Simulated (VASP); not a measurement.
# W4F in VASP: single point with PBE

Aim: the single point of W4F with PBE.

All numbers are computed with VASP 6.6.1; they aren't measurements. Logs are shortened: lines on timing, memory, paths and dates and some standing lists are left out, and cuts for length are marked.

## (1) The cell of the first run

The cell holds a slab with vacuum, 5 atoms: a = 2.855 Å, b = 4.037 Å, c = 20.957 Å, α = 90.00°, β = 90.00°, γ = 90.00°.

## (2) Single point, PBE, collinear spin

INCAR reads:

```
  ALGO = Normal
  DIPOL = 0.5 0.5 0.330
  EDIFF = 1E-6
  ENCUT = 520
  GGA = PE
  GGA_COMPAT = False
  IDIPOL = 3
  ISIF = 2
  ISMEAR = 0
  ISPIN = 2
  LASPH = True
  LCHARG = True
  LDIPOL = True
  LELF = True
  LMAXMIX = 4
  LORBIT = 11
  LREAL = False
  LVACPOTAV = True
  LVHAR = True
  LWAVE = False
  MAGMOM = 0 0 0 0 1
  NBANDS = 44
  NELM = 200
  NELMDL = -8
  PREC = Accurate
  SIGMA = 0.1
```

KPOINTS reads:

```
k-points
0
Gamma
  9 7 1
```

POSCAR reads:

```
W4F
1.0
    2.8547213223      0.0000000000      0.0000000000
    0.0000000000      4.0371856108      0.0000000000
    0.0000000000      0.0000000000     20.9570327682
W F
4 1
Direct
    0.5000000000      0.5000000000      0.1908667150
    0.0000000000      0.0000000000      0.2589756250
    0.5000000000      0.5000000000      0.3262417340
    0.0000000000      0.0000000000      0.3796831763
    0.2500000000      0.2500000000      0.4918173714
```

Potentials or basis: VASP PAW PBE potentials, release 64 (W_sv, F).

Started as:

```
> cat potpaw_PBE.64/W_sv/POTCAR potpaw_PBE.64/F/POTCAR > POTCAR
> mpirun -np 1 vasp_std > vasp.out
```

OUTCAR:

```text
EDIFF = 1E-6
   ENCUT = 520
   GGA = PE
   ISIF = 2
   ISMEAR = 0
   ISPIN = 2
   LASPH = True
   LORBIT = 11
   LREAL = False
   NELM = 200
   NELMDL = -8
   PREC = Accurate

 ion  position               nearest neighbor table
   1  0.500  0.500  0.191-   3 2.84   2 2.85   2 2.85   2 2.85   2 2.85
   2  0.000  0.000  0.259-   4 2.53   3 2.85   3 2.85   3 2.85   3 2.85   1 2.85   1 2.85   1 2.85
                             1 2.85
   3  0.500  0.500  0.326-   4 2.71   4 2.71   4 2.71   4 2.71   1 2.84   2 2.85   2 2.85   2 2.85
                             2 2.85
   4  0.000  0.000  0.380-   2 2.53   5 2.66   3 2.71   3 2.71   3 2.71   3 2.71
   5  0.250  0.250  0.492-   4 2.66

  LATTYP: Found a simple orthorhombic cell.
 ALAT       =     2.8547213223
 B/A-ratio  =     1.4142135624
 C/A-ratio  =     7.3411833949

  Lattice vectors:

 A1 = (   2.8547213223,   0.0000000000,   0.0000000000)
 A2 = (   0.0000000000,   4.0371856108,   0.0000000000)
 A3 = (   0.0000000000,   0.0000000000,  20.9570327682)

Analysis of symmetry for initial positions (statically):
=====================================================================
 Subroutine PRICEL returns:
 Original cell was already a primitive cell.

 Routine SETGRP: Setting up the symmetry group for a
 simple orthorhombic supercell.

 Subroutine GETGRP returns: Found  1 space group operations
 (whereof  1 operations were pure point group operations)
 out of a pool of  8 trial point group operations.

The static configuration has the point symmetry C_1 .

Analysis of symmetry for dynamics (positions and initial velocities):
=====================================================================
 Subroutine PRICEL returns:
 Original cell was already a primitive cell.

 Routine SETGRP: Setting up the symmetry group for a
 simple orthorhombic supercell.

 Subroutine GETGRP returns: Found  1 space group operations
 (whereof  1 operations were pure point group operations)
 out of a pool of  8 trial point group operations.

The dynamic configuration has the point symmetry C_1 .

Analysis of structural, dynamic, and magnetic symmetry:
=====================================================================
 Subroutine PRICEL returns:
 Original cell was already a primitive cell.

 Routine SETGRP: Setting up the symmetry group for a
 simple orthorhombic supercell.

 Subroutine GETGRP returns: Found  1 space group operations
 (whereof  1 operations were pure point group operations)
 out of a pool of  8 trial point group operations.

The overall configuration has the point symmetry C_1 .

 Subroutine INISYM returns: Found  1 space group operations
 (whereof  1 operations are pure point group operations),
 and found     1 'primitive' translations

----------------------------------------------------------------------------------------

                                     Primitive cell

  volume of cell :     241.5306

  direct lattice vectors                    reciprocal lattice vectors
     2.854721322  0.000000000  0.000000000     0.350296890  0.000000000  0.000000000
     0.000000000  4.037185611  0.000000000     0.000000000  0.247697306  0.000000000
     0.000000000  0.000000000 20.957032768     0.000000000  0.000000000  0.047716679

  length of vectors
     2.854721322  4.037185611 20.957032768     0.350296890  0.247697306  0.047716679

  position of ions in fractional coordinates (direct lattice)
     0.500000000  0.500000000  0.190866715
     0.000000000  0.000000000  0.258975625
     0.500000000  0.500000000  0.326241734
     0.000000000  0.000000000  0.379683176
     0.250000000  0.250000000  0.491817371

  ion indices of the primitive-cell ions
   primitive index   ion index
                 1           1
                 2           2
                 3           3
                 4           4
                 5           5

----------------------------------------------------------------------------------------

 KPOINTS: k-points

Automatic generation of k-mesh.
 Grid dimensions read from file:
 generate k-points for:    9    7    1

 Generating k-lattice:

  Cartesian coordinates                     Fractional coordinates (reciprocal lattice)
     0.038921877  0.000000000  0.000000000     0.111111111  0.000000000  0.000000000
     0.000000000  0.035385329  0.000000000     0.000000000  0.142857143  0.000000000
     0.000000000  0.000000000  0.047716679     0.000000000  0.000000000  1.000000000

  Length of vectors
     0.038921877  0.035385329  0.047716679

  Shift w.r.t. Gamma in fractional coordinates (k-lattice)
     0.000000000  0.000000000  0.000000000

 Subroutine IBZKPT returns following result:
 ===========================================

 Found     32 irreducible k-points:

 Following reciprocal coordinates:
            Coordinates               Weight
  0.000000  0.000000  0.000000      1.000000
  0.111111  0.000000  0.000000      2.000000
  0.222222  0.000000  0.000000      2.000000
  0.333333  0.000000  0.000000      2.000000
  0.444444  0.000000  0.000000      2.000000
  0.000000  0.142857  0.000000      2.000000
[... 16 lines left out ...]
  0.444444 -0.285714  0.000000      2.000000
  0.000000  0.428571  0.000000      2.000000
 [... further k-points ...]
   k-points           NKPTS =     32   k-points in BZ     NKDIM =     32   number of bands    NBANDS=     44
   number of dos      NEDOS =    301   number of ions     NIONS =      5
   total plane-waves  NPLWV = 115200
   dimension x,y,z NGX =    24 NGY =   30 NGZ =  160
   dimension x,y,z NGXF=    48 NGYF=   60 NGZF=  320
   ions per type =               4   1
   NGX,Y,Z   is equivalent  to a cutoff of  13.98, 12.35, 12.69 a.u.
   NGXF,Y,Z  is equivalent  to a cutoff of  27.95, 24.71, 25.38 a.u.
 SYSTEM =  unknown system
   PREC   = accura    normal or accurate (medium, high low for compatibility)
   ISTART =      0    job   : 0-new  1-cont  2-samecut
   ICHARG =      2    charge: 1-file 2-atom 10-const
   ISPIN  =      2    spin polarized calculation?
   LNONCOLLINEAR =      F non collinear calculations
   LSORBIT =      F    spin-orbit coupling
   LASPH  =      T    aspherical Exc in radial PAW
   ENCUT  =  520.0 eV  38.22 Ry    6.18 a.u.   5.31  7.51 38.97*2*pi/ulx,y,z
   NELM   =    200;   NELMIN=  2; NELMDL= -8     # of ELM steps
   EDIFF  = 0.1E-05   stopping-criterion for ELM
   LREAL  =      F    real-space projection
   EDIFFG = 0.1E-04   stopping-criterion for IOM
   NSW    =      0    number of steps for IOM
   IBRION =     -1    ionic relax: 0-MD 1-quasi-New 2-CG
   NFREE  =      0    steps in history (QN), initial steepest desc. (CG)
   ISIF   =      2    stress and relaxation
   ISYM   =      2    0-nonsym 1-usesym 2-fastsym
   POTIM  = 0.5000    time-step for ionic-motion
   TEBEG  =    0.0;   TEEND  =   0.0 temperature during run
   PSTRESS=    0.0 pullay stress
   NELECT =      63.0000    total number of electrons
   NUPDOWN=      -1.0000    fix difference up-down
   EMIN   =  10.00;   EMAX   =-10.00  energy-range for DOS
   EFERMI =   0.00;   METHOD = LEGACY
   ISMEAR =     0;   SIGMA  =   0.10  broadening in eV -4-tet -1-fermi 0-gaus
   EFERMI_NEDOS =   21; number of points for ismear=-14 and -15
   IALGO  =     38    algorithm
   IMIX   =      4    mixing-type and parameters
     AMIX     =   0.40;   BMIX     =  1.00
     AMIX_MAG =   1.60;   BMIX_MAG =  1.00
  volume/ion in A,a.u.               =      48.31       325.99
  Fermi-wavevector in a.u.,A,eV,Ry     =   1.045998  1.976650 14.886301  1.094112
  Thomas-Fermi vector in A             =   2.180818
   LORBIT       =     11    0 simple, 1 ext, 2 COOP (PROOUT), +10 PAW based schemes
   GGA     = PE    functional components
   LHFCALC =     F    Hartree Fock is set to
   AEXX    =    0.0000 exact exchange contribution
   IVDW    =     0    specifies the selected vdW correction
   LEPSILON=     F    determine dielectric tensor
   LRPA    =     F    only Hartree local field effects (RPA)
 spin polarized calculation
 Gauss-broadening in eV      SIGMA  =   0.10
  energy-cutoff  :      520.00
  volume of cell :      241.53
 maximum number of plane-waves:      6527
 NGX is ok and might be reduce to    24
   NGX = 11   NGY = 15   NGZ = 77

 dipolmoment           0.000000      0.000000     -0.004831 electrons x Angstroem

 number of electron      62.9999990 magnetization       0.0010831

 number of electron      62.9999990 magnetization      -0.1908473

 dipolmoment           0.000000      0.000000      0.366904 electrons x Angstroem

 Free energy of the ion-electron system (eV)
  ---------------------------------------------------
  ext. energy  EPLUGINS =         0.00000000
  ---------------------------------------------------
  free energy    TOTEN  =       -48.95592927 eV

  energy without entropy =      -48.92802318  energy(sigma->0) =      -48.94197622

 E-fermi :  -1.9034     XC(G=0):  -5.1045

 val. band max:       -1.9037674887   @ k =   0.0000   0.2857   0.0000
 cond. band min:      -1.9010984967   @ k =   0.0000   0.4286   0.0000
 fundamental gap:      0.0026689920
 Fermi energy:        -1.9034217270

 spin component 1

 k-point     1 :       0.0000    0.0000    0.0000
  band No.  band energies     occupation
      1     -75.8123      1.00000
      2     -75.7543      1.00000
      3     -75.5356      1.00000
      4     -75.4828      1.00000
      5     -40.4283      1.00000
      6     -40.3924      1.00000
[... 35 lines left out ...]
     42       2.0678      0.00000
     43       2.4633      0.00000

 k-point     2 :       0.1111    0.0000    0.0000
  band No.  band energies     occupation
      1     -75.8061      1.00000
      2     -75.7499      1.00000
      3     -75.5316      1.00000
      4     -75.4811      1.00000
      5     -40.3981      1.00000
      6     -40.3862      1.00000
[... 1004 lines left out ...]
 k-point    24 :       0.0000    0.4286    0.0000
  band No.  band energies     occupation
      1     -75.7943      1.00000
      2     -75.7507      1.00000
      3     -75.5349      1.00000
      4     -75.5054      1.00000
      5     -40.5883      1.00000
      6     -40.3498      1.00000
[... 35 lines left out ...]
     42       2.2233      0.00000
     43       2.4617      0.00000

 [... further k-points ...]

 spin component 2

 k-point     1 :       0.0000    0.0000    0.0000
  band No.  band energies     occupation
      1     -75.8341      1.00000
      2     -75.8119      1.00000
      3     -75.5357      1.00000
      4     -75.4828      1.00000
      5     -40.4363      1.00000
      6     -40.4006      1.00000
[... 35 lines left out ...]
     42       2.0258      0.00000
     43       2.3958      0.00000

 k-point     2 :       0.1111    0.0000    0.0000
  band No.  band energies     occupation
      1     -75.8292      1.00000
      2     -75.8063      1.00000
      3     -75.5315      1.00000
      4     -75.4812      1.00000
      5     -40.4053      1.00000
      6     -40.3948      1.00000
[... 1004 lines left out ...]
 k-point    24 :       0.0000    0.4286    0.0000
  band No.  band energies     occupation
      1     -75.8279      1.00000
      2     -75.7979      1.00000
      3     -75.5328      1.00000
      4     -75.5061      1.00000
      5     -40.5938      1.00000
      6     -40.3914      1.00000
[... 35 lines left out ...]
     42       2.1997      0.00000
     43       2.4355      0.00000

 [... further k-points ...]

 [bands above 43 left out]

------------------------ aborting loop because EDIFF is reached ----------------------------------------

  FORCE on cell =-STRESS in cart. coord.  units (eV):
  Direction    XX          YY          ZZ          XY          YZ          ZX
  --------------------------------------------------------------------------------------
  -------------------------------------------------------------------------------------
  Total       -2.7743090     -2.4480950     -7.6430229     -0.0110613     -2.2076684     -0.5853228
  in kB      -18.4031932    -16.2392745    -50.6994812     -0.0733742    -14.6444208     -3.8826996
  external PRESSURE =     -28.4473163 kB  Pullay stress =       0.0000000 kB

 VOLUME and BASIS-vectors are now :
 -----------------------------------------------------------------------------
  energy-cutoff  :      520.00
  volume of cell :      241.53
      direct lattice vectors                 reciprocal lattice vectors
     2.854721322  0.000000000  0.000000000     0.350296890  0.000000000  0.000000000
     0.000000000  4.037185611  0.000000000     0.000000000  0.247697306  0.000000000
     0.000000000  0.000000000 20.957032768     0.000000000  0.000000000  0.047716679

 POSITION                                       TOTAL-FORCE (eV/Angst)
 -----------------------------------------------------------------------------------
      1.42736      2.01859      4.00000         0.017773     -0.040538      2.350460
      0.00000      0.00000      5.42736         0.047059      0.077051     -3.229007
      1.42736      2.01859      6.83706        -0.076574      0.000122     -0.383977
      0.00000      0.00000      7.95703         0.216556      0.888504      4.201901
      0.71368      1.00930     10.30703        -0.204814     -0.925138     -2.939377
 -----------------------------------------------------------------------------------
    total drift:                               -0.000010      0.000032      0.000094

  FREE ENERGIE OF THE ION-ELECTRON SYSTEM (eV)
  ---------------------------------------------------
  free  energy   TOTEN  =       -48.9559292729 eV

  energy  without entropy=      -48.9280231753  energy(sigma->0) =      -48.94197622

 vacuum level on the upper side and lower side of the slab         7.972         2.212

 total charge

# of ion       s       p       d       tot
------------------------------------------
    1        2.414   6.132   3.309  11.854
    2        2.413   6.309   3.355  12.077
    3        2.416   6.310   3.383  12.109
    4        2.439   6.188   3.365  11.992
    5        1.750   4.142   0.000   5.892
--------------------------------------------------
tot         11.432  29.080  13.412  53.925

 magnetization (x)

# of ion       s       p       d       tot
------------------------------------------
    1       -0.007  -0.015  -0.155  -0.177
    2        0.000  -0.000  -0.001  -0.002
    3       -0.000  -0.001   0.006   0.005
    4        0.000  -0.002  -0.007  -0.009
    5        0.000   0.090   0.000   0.091
--------------------------------------------------
tot         -0.007   0.072  -0.158  -0.092
```

Run time: 2.8 h. Hardware: 1 thread of AMD EPYC, shared host; peak memory 0.69 GiB.

What came out:

```
Free energy                                           : -48.9559 eV
Largest force                                         : 4.300 eV/Å
Net moment                                            : -0.19 μB per cell
Site moments                                          : W -0.18, -0.00, +0.01, -0.01; F +0.09 μB
Valence electrons inside the program's atomic spheres : W 11.85, 12.08, 12.11, 11.99; F 5.89
```

Forces on the atoms (eV/Å):
```
W    0.018 -0.041  2.350
W    0.047  0.077 -3.229
W   -0.077  0.000 -0.384
W    0.217  0.889  4.202
F   -0.205 -0.925 -2.939
```

Caveat: spin-orbit coupling is left out, which moves the levels of the heavy elements.
